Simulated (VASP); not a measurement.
# Hf4C3 in VASP: relaxation of the atoms with PBEsol

Aim: the relaxation of the atoms of Hf4C3 with PBEsol.

Everything below comes from runs of VASP 6.6.1. Logs are shortened: lines on timing, memory, paths and dates and some standing lists are left out, and cuts for length are marked.

## (1) The cell of the first run

The cell holds a slab with vacuum, 7 atoms: a = 3.258 Å, b = 3.258 Å, c = 24.980 Å, α = 90.00°, β = 90.00°, γ = 120.00°.

## (2) Relaxation of the atoms, PBEsol

File INCAR:

```
PREC = Accurate
ENCUT = 520
EDIFF = 1E-6
ISMEAR = 0
SIGMA = 0.1
LREAL = False
LASPH = True
NELM = 100
ALGO = Normal
ISIF = 2
LWAVE = False
LCHARG = False
LDIPOL = True
IDIPOL = 3
DIPOL = 0.5 0.5 0.500
GGA = PS
IBRION = 2
NSW = 90
EDIFFG = -0.03
```

File KPOINTS:

```
regular mesh
0
Gamma
  9 9 1
```

File POSCAR:

```
Hf4C3
1.0
    3.2578677663      0.0000000000      0.0000000000
   -1.6289338832      2.8213962478      0.0000000000
    0.0000000000      0.0000000000     24.9801136769
Hf C
4 3
Selective dynamics
Direct
    0.3333333333      0.6666666667      0.3402706693  F F F
    0.0000000000      0.0000000000      0.4467568898  F F F
    0.6666666667      0.3333333333      0.5532431102  T T T
    0.3333333333      0.6666666667      0.6597293307  T T T
    0.6666666667      0.3333333333      0.3935137795  F F F
    0.3333333333      0.6666666667      0.5000000000  T T T
    0.0000000000      0.0000000000      0.6064862205  T T T
```

Potentials or basis: VASP PAW PBE potentials, release 64 (Hf_pv, C).

On the command line:

```sh
> cat potpaw_PBE.64/Hf_pv/POTCAR potpaw_PBE.64/C/POTCAR > POTCAR
> mpirun -np 1 vasp_std > vasp.out
```

OUTCAR:

```text
PREC = Accurate
   ENCUT = 520
   EDIFF = 1E-6
   ISMEAR = 0
   LREAL = False
   LASPH = True
   NELM = 100
   ISIF = 2
   GGA = PS
   IBRION = 2
   NSW = 90
   EDIFFG = -0.03

 ion  position               nearest neighbor table
   1  0.333  0.667  0.340-   5 2.30   5 2.30   5 2.30   2 3.26   2 3.26   2 3.26
   2  0.000  0.000  0.447-   6 2.30   6 2.30   6 2.30   5 2.30   5 2.30   5 2.30   3 3.26   3 3.26
                             3 3.26   1 3.26   1 3.26   1 3.26
   3  0.667  0.333  0.553-   6 2.30   6 2.30   6 2.30   7 2.30   7 2.30   7 2.30   2 3.26   2 3.26
                             2 3.26   4 3.26   4 3.26   4 3.26
   4  0.333  0.667  0.660-   7 2.30   7 2.30   7 2.30   3 3.26   3 3.26   3 3.26
   5  0.667  0.333  0.394-   1 2.30   1 2.30   1 2.30   2 2.30   2 2.30   2 2.30
   6  0.333  0.667  0.500-   3 2.30   3 2.30   2 2.30   2 2.30   2 2.30   3 2.30
   7  0.000  0.000  0.606-   4 2.30   4 2.30   4 2.30   3 2.30   3 2.30   3 2.30

  LATTYP: Found a hexagonal cell.
 ALAT       =     3.2578677663
 C/A-ratio  =     7.6676266407

  Lattice vectors:

 A1 = (   3.2578677663,   0.0000000000,   0.0000000000)
 A2 = (  -1.6289338832,   2.8213962478,   0.0000000000)
 A3 = (   0.0000000000,   0.0000000000,  24.9801136769)

Analysis of symmetry for initial positions (statically):
=====================================================================
 Subroutine PRICEL returns:
 Original cell was already a primitive cell.

 Routine SETGRP: Setting up the symmetry group for a
 hexagonal supercell.

 Subroutine GETGRP returns: Found 12 space group operations
 (whereof  6 operations were pure point group operations)
 out of a pool of 24 trial point group operations.

The static configuration has the point symmetry C_3v.
 The point group associated with its full space group is D_3d.

Analysis of symmetry for dynamics (positions and initial velocities):
=====================================================================
 Subroutine PRICEL returns:
 Original cell was already a primitive cell.

 Routine SETGRP: Setting up the symmetry group for a
 hexagonal supercell.

 Subroutine GETGRP returns: Found 12 space group operations
 (whereof  6 operations were pure point group operations)
 out of a pool of 24 trial point group operations.

The dynamic configuration has the point symmetry C_3v.
[... 138 lines left out ...]
   AEXX    =    0.0000 exact exchange contribution
   IVDW    =     0    specifies the selected vdW correction
   LEPSILON=     F    determine dielectric tensor
   LRPA    =     F    only Hartree local field effects (RPA)
 conjugate gradient relaxation of ions
 non-spin polarized calculation
 Gauss-broadening in eV      SIGMA  =   0.10
  energy-cutoff  :      520.00
  volume of cell :      229.61
 maximum number of plane-waves:      6252
   NGX = 13   NGY = 13   NGZ = 93

--------------------------------------- Ionic step        1  -------------------------------------------

 number of electron      51.9999997 magnetization

 Free energy of the ion-electron system (eV)
  ---------------------------------------------------
  ext. energy  EPLUGINS =         0.00000000
  ---------------------------------------------------
  free energy    TOTEN  =       -74.71383132 eV

  energy without entropy =      -74.68650373  energy(sigma->0) =      -74.70016753

------------------------ aborting loop because EDIFF is reached ----------------------------------------

 vacuum level on the upper side and lower side of the slab       (xc-potential included)        -0.009        -0.007

  FORCE on cell =-STRESS in cart. coord.  units (eV):
  Direction    XX          YY          ZZ          XY          YZ          ZX
  --------------------------------------------------------------------------------------
  -------------------------------------------------------------------------------------
  Total       -3.4880325     -3.4880325     -6.0775985      0.0000000      0.0000000      0.0000000
  in kB      -24.3387998    -24.3387998    -42.4082783      0.0000000      0.0000000      0.0000000
  external PRESSURE =     -30.3619593 kB  Pullay stress =       0.0000000 kB
[... 104 lines left out ...]
  FREE ENERGIE OF THE ION-ELECTRON SYSTEM (eV)
  ---------------------------------------------------
  free  energy   TOTEN  =       -74.9246020800 eV

  energy  without entropy=      -74.9011035133  energy(sigma->0) =      -74.91285280

 dipolmoment           0.000000      0.000000     -0.006460 electrons x Angstroem

[... ionic steps 4 to 8 ...]

--------------------------------------- Ionic step        9  -------------------------------------------

 number of electron      51.9999995 magnetization

------------------------ aborting loop because EDIFF is reached ----------------------------------------
[... 77 lines left out ...]
--------------------------------------- Ionic step       11  -------------------------------------------

 number of electron      51.9999995 magnetization

 dipolmoment           0.000000      0.000000      0.008308 electrons x Angstroem

 Free energy of the ion-electron system (eV)
  ---------------------------------------------------
  ext. energy  EPLUGINS =         0.00000000
  ---------------------------------------------------
  free energy    TOTEN  =       -74.93780620 eV

  energy without entropy =      -74.91425813  energy(sigma->0) =      -74.92603217

 E-fermi :  -0.0715     XC(G=0):  -5.9345

 val. band max:       -0.0826866259   @ k =   0.3333   0.3333   0.0000
 cond. band min:      -0.0493618742   @ k =   0.3333   0.1111   0.0000
 fundamental gap:      0.0333247516
 Fermi energy:        -0.0715460359

 k-point     1 :       0.0000    0.0000    0.0000
  band No.  band energies     occupation
      1     -31.0677      2.00000
      2     -30.8984      2.00000
      3     -30.5702      2.00000
      4     -30.5702      2.00000
      5     -30.3603      2.00000
      6     -30.3603      2.00000
[... 397 lines left out ...]
     30       3.0135      0.00000
     31       3.1620      0.00000

------------------------ aborting loop because EDIFF is reached ----------------------------------------

 vacuum level on the upper side and lower side of the slab       (xc-potential included)         0.072        -0.088

  FORCE on cell =-STRESS in cart. coord.  units (eV):
  Direction    XX          YY          ZZ          XY          YZ          ZX
  --------------------------------------------------------------------------------------
  -------------------------------------------------------------------------------------
  Total       -1.6363663     -1.6363663     -2.5383790      0.0000000      0.0000000     -0.0000000
  in kB      -11.4182400    -11.4182400    -17.7123058      0.0000000      0.0000000     -0.0000000
  external PRESSURE =     -13.5162620 kB  Pullay stress =       0.0000000 kB
[... 22 lines left out ...]
  FREE ENERGIE OF THE ION-ELECTRON SYSTEM (eV)
  ---------------------------------------------------
  free  energy   TOTEN  =       -74.9378062010 eV

  energy  without entropy=      -74.9142581345  energy(sigma->0) =      -74.92603217

 reached required accuracy - stopping structural energy minimisation

 vacuum level on the upper side and lower side of the slab         4.678         4.513
```

CONTCAR:

```text
Hf4C3
   1.00000000000000
     3.2578677663000000    0.0000000000000000    0.0000000000000000
    -1.6289338832000000    2.8213962478000001    0.0000000000000000
     0.0000000000000000    0.0000000000000000   24.9801136769000003
  Hf              C
     4     3
Selective dynamics
Direct
     0.3333333332999970    0.6666666667000030    0.3402706692999971   F   F   F
     0.0000000000000000    0.0000000000000000    0.4467568897999996   F   F   F
     0.6666666667000030    0.3333333332999970    0.5499585487664634   T   T   T
     0.3333333332999970    0.6666666667000030    0.6531802291854178   T   T   T
     0.6666666667000030    0.3333333332999970    0.3935137794999974   F   F   F
     0.3333333332999970    0.6666666667000030    0.4995934510485260   T   T   T
     0.0000000000000000    0.0000000000000000    0.6084176612526558   T   T   T

  0.00000000E+00  0.00000000E+00  0.00000000E+00
  0.00000000E+00  0.00000000E+00  0.00000000E+00
  0.00000000E+00  0.00000000E+00  0.00000000E+00
  0.00000000E+00  0.00000000E+00  0.00000000E+00
  0.00000000E+00  0.00000000E+00  0.00000000E+00
  0.00000000E+00  0.00000000E+00  0.00000000E+00
  0.00000000E+00  0.00000000E+00  0.00000000E+00
```

Run time: 24 min. Hardware: 1 thread of AMD EPYC 7R43 (Zen 3), shared host; peak memory 0.34 GiB.

Results:

- Free energy: -74.9378 eV
- Energy gained by relaxing: 32.0 meV/atom
- Ionic steps: 11
- Band gap on the k mesh: zero (band 26 reaches 0.24 eV, above the bottom of band 27 at -0.41 eV)

The path:
```tsv
step	energy change (eV)	largest force on free atoms (eV/Å)	pressure (GPa)
1	0.0000	1.8102	-3.04
2	-0.2022	0.4675	-2.23
3	-0.2108	0.2528	-1.97
4	-0.2159	0.1495	-1.86
5	-0.2162	0.1599	-1.84
6	-0.2188	0.1183	-1.73
7	-0.2204	0.1651	-1.57
8	-0.2228	0.0892	-1.51
9	-0.2239	0.0409	-1.41
10	-0.2239	0.0421	-1.41
11	-0.2240	0.0173	-1.35
```

Final structure:
```cif
data_structure
_symmetry_space_group_name_H-M 'P 1'
_symmetry_Int_Tables_number 1
_cell_length_a 3.2579
_cell_length_b 3.2579
_cell_length_c 24.9801
_cell_angle_alpha 90.000
_cell_angle_beta 90.000
_cell_angle_gamma 120.000
_cell_volume 229.61
loop_
_atom_site_label
_atom_site_type_symbol
_atom_site_fract_x
_atom_site_fract_y
_atom_site_fract_z
_atom_site_occupancy
Hf1 Hf 0.33333 0.66667 0.34027 1
Hf2 Hf 0.00000 0.00000 0.44676 1
Hf3 Hf 0.66667 0.33333 0.54996 1
Hf4 Hf 0.33333 0.66667 0.65318 1
C1 C 0.66667 0.33333 0.39351 1
C2 C 0.33333 0.66667 0.49959 1
C3 C 0.00000 0.00000 0.60842 1
```

Caveat: the PAW data sets were made with another functional, which shifts forces and pressure a little; spin-orbit coupling is left out, which moves the levels of the heavy elements.
